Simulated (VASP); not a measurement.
# Na₁₂NH₁₂: adsorption on a surface

Na₁₂NH₁₂, slab, 25 atoms in the cell. PBE; PAW potentials Na_pv, H, N (PBE set).

Crystal: NaH, Fm-3m; Vacuum (Å): 16; k-point spacing in the plane (1/Å): 0.3; Face: (1 0 0); Atomic planes: 3; Dipole correction: yes; Starting cell: bulk cell relaxed first with the same functional; Adsorbate: N; Site: top; Surface cell: 2, 2; Vacuum around the gas molecule (Å): 13.

## Input

INCAR.step1:
```
SYSTEM = Na12H12N
ALGO = Normal ; EDIFF = 1E-6
EDIFFG = -0.01 ; ENCUT = 725
GGA = PE ; IBRION = 2
ISMEAR = 0 ; ISYM = 0
LASPH = .True. ; LCHARG = .False.
LREAL = .False. ; LWAVE = .False.
NELM = 120 ; NSW = 40
PREC = Accurate ; SIGMA = 0.01
```

INCAR.step2:
```
SYSTEM = Na12H12N
ALGO = Normal ; AMIN = 0.01
DIPOL = 0.5 0.5 0.5 ; EDIFF = 1E-6
ENCUT = 725 ; GGA = PE
IDIPOL = 3 ; ISMEAR = 0
KPAR = 4 ; LASPH = .True.
LCHARG = .False. ; LDIPOL = .True.
LREAL = Auto ; LVACPOTAV = .True.
LVHAR = .True. ; LWAVE = .False.
NELM = 120 ; PREC = Accurate
SIGMA = 0.02
```

INCAR.step3, as INCAR.step2 but for:
```
+ ISPIN = 2
+ MAGMOM = 0 0 0 0 0 0 0 0 0 0 0 0 0 0 0 0 0 0 0 0 0 0 0 0 1
```

KPOINTS.step1:
```
Automatic mesh
0
Gamma
  1 1 1
  0 0 0
```

KPOINTS.step2:
```
Automatic mesh
0
Gamma
  4 4 1
  0 0 0
```

POSCAR.step1:
```
N
1.0
   14.1100000000      0.0000000000      0.0000000000
    0.0000000000     14.4100000000      0.0000000000
    0.0000000000      0.0000000000     14.7100000000
N
2
Direct
    0.5000000000      0.5000000000      0.4622705642
    0.5000000000      0.5000000000      0.5377294358
```

POSCAR.step2:
```
NaH
1.0
    6.7885697760      0.0000000000      0.0000000000
    0.0000000000      6.7885697760      0.0000000000
    0.0000000000      0.0000000000     20.8002437221
Na H
12 12
Direct
    0.1250000000      0.1250000000      0.3846108780
    0.1250000000      0.6250000000      0.3846108780
    0.6250000000      0.1250000000      0.3846108780
    0.6250000000      0.6250000000      0.3846108780
    0.3750000000      0.3750000000      0.5000000000
    0.3750000000      0.8750000000      0.5000000000
    0.8750000000      0.3750000000      0.5000000000
    0.8750000000      0.8750000000      0.5000000000
    0.6250000000      0.6250000000      0.6153891220
    0.6250000000      0.1250000000      0.6153891220
    0.1250000000      0.6250000000      0.6153891220
    0.1250000000      0.1250000000      0.6153891220
    0.3750000000      0.3750000000      0.3846108780
    0.3750000000      0.8750000000      0.3846108780
    0.8750000000      0.3750000000      0.3846108780
    0.8750000000      0.8750000000      0.3846108780
    0.6250000000      0.6250000000      0.5000000000
    0.6250000000      0.1250000000      0.5000000000
    0.1250000000      0.6250000000      0.5000000000
    0.1250000000      0.1250000000      0.5000000000
    0.8750000000      0.8750000000      0.6153891220
    0.8750000000      0.3750000000      0.6153891220
    0.3750000000      0.8750000000      0.6153891220
    0.3750000000      0.3750000000      0.6153891220
```

POSCAR.step3:
```
Na12H12N
1.0
    6.7885697760      0.0000000000      0.0000000000
    0.0000000000      6.7885697760      0.0000000000
    0.0000000000      0.0000000000     23.1228437216
Na H N
12 12 1
Direct
    0.1250000000      0.1250000000      0.3459782065
    0.1250000000      0.6250000000      0.3459782065
    0.6250000000      0.1250000000      0.3459782065
    0.6250000000      0.6250000000      0.3459782065
    0.3750000000      0.3750000000      0.4497769386
    0.3750000000      0.8750000000      0.4497769386
    0.8750000000      0.3750000000      0.4497769386
    0.8750000000      0.8750000000      0.4497769386
    0.6250000000      0.6250000000      0.5535756707
    0.6250000000      0.1250000000      0.5535756707
    0.1250000000      0.6250000000      0.5535756707
    0.1250000000      0.1250000000      0.5535756707
    0.3750000000      0.3750000000      0.3459782065
    0.3750000000      0.8750000000      0.3459782065
    0.8750000000      0.3750000000      0.3459782065
    0.8750000000      0.8750000000      0.3459782065
    0.6250000000      0.6250000000      0.4497769386
    0.6250000000      0.1250000000      0.4497769386
    0.1250000000      0.6250000000      0.4497769386
    0.1250000000      0.1250000000      0.4497769386
    0.8750000000      0.8750000000      0.5535756707
    0.8750000000      0.3750000000      0.5535756707
    0.3750000000      0.8750000000      0.5535756707
    0.3750000000      0.3750000000      0.5535756707
    0.6250000000      0.6250000000      0.6540217935
```

Commands (each step's output is kept before the next begins):
```
cat potpaw_PBE.64/N/POTCAR > POTCAR
cp INCAR.step1 INCAR
cp KPOINTS.step1 KPOINTS
cp POSCAR.step1 POSCAR
mpirun -np 4 vasp_gam > vasp.out
cat potpaw_PBE.64/Na_pv/POTCAR potpaw_PBE.64/H/POTCAR > POTCAR
rm WAVECAR CHG
cp INCAR.step2 INCAR
cp KPOINTS.step2 KPOINTS
cp POSCAR.step2 POSCAR
mpirun -np 4 vasp_std > vasp.out
cat potpaw_PBE.64/Na_pv/POTCAR potpaw_PBE.64/H/POTCAR potpaw_PBE.64/N/POTCAR > POTCAR
rm WAVECAR CHG
cp INCAR.step3 INCAR
cp POSCAR.step3 POSCAR
mpirun -np 4 vasp_std > vasp.out
```

## Result

- Adsorption energy (eV per adsorbate): 5.12
- Height over the top plane (Å): 2.32
- Shortest bond to the surface (Å): 2.32
- Moved sideways (Å): 0.00

Limits: N on the (100) face, one per 2×2 surface cell, energies counted from the clean slab and half an N₂ molecule; the atoms keep their starting positions, so the number serves for convergence, not as the relaxed result.

VASP 6.6.1 took 1456 s on 4 cores (Intel Xeon 6975P-C (Granite Rapids)), a shared host.
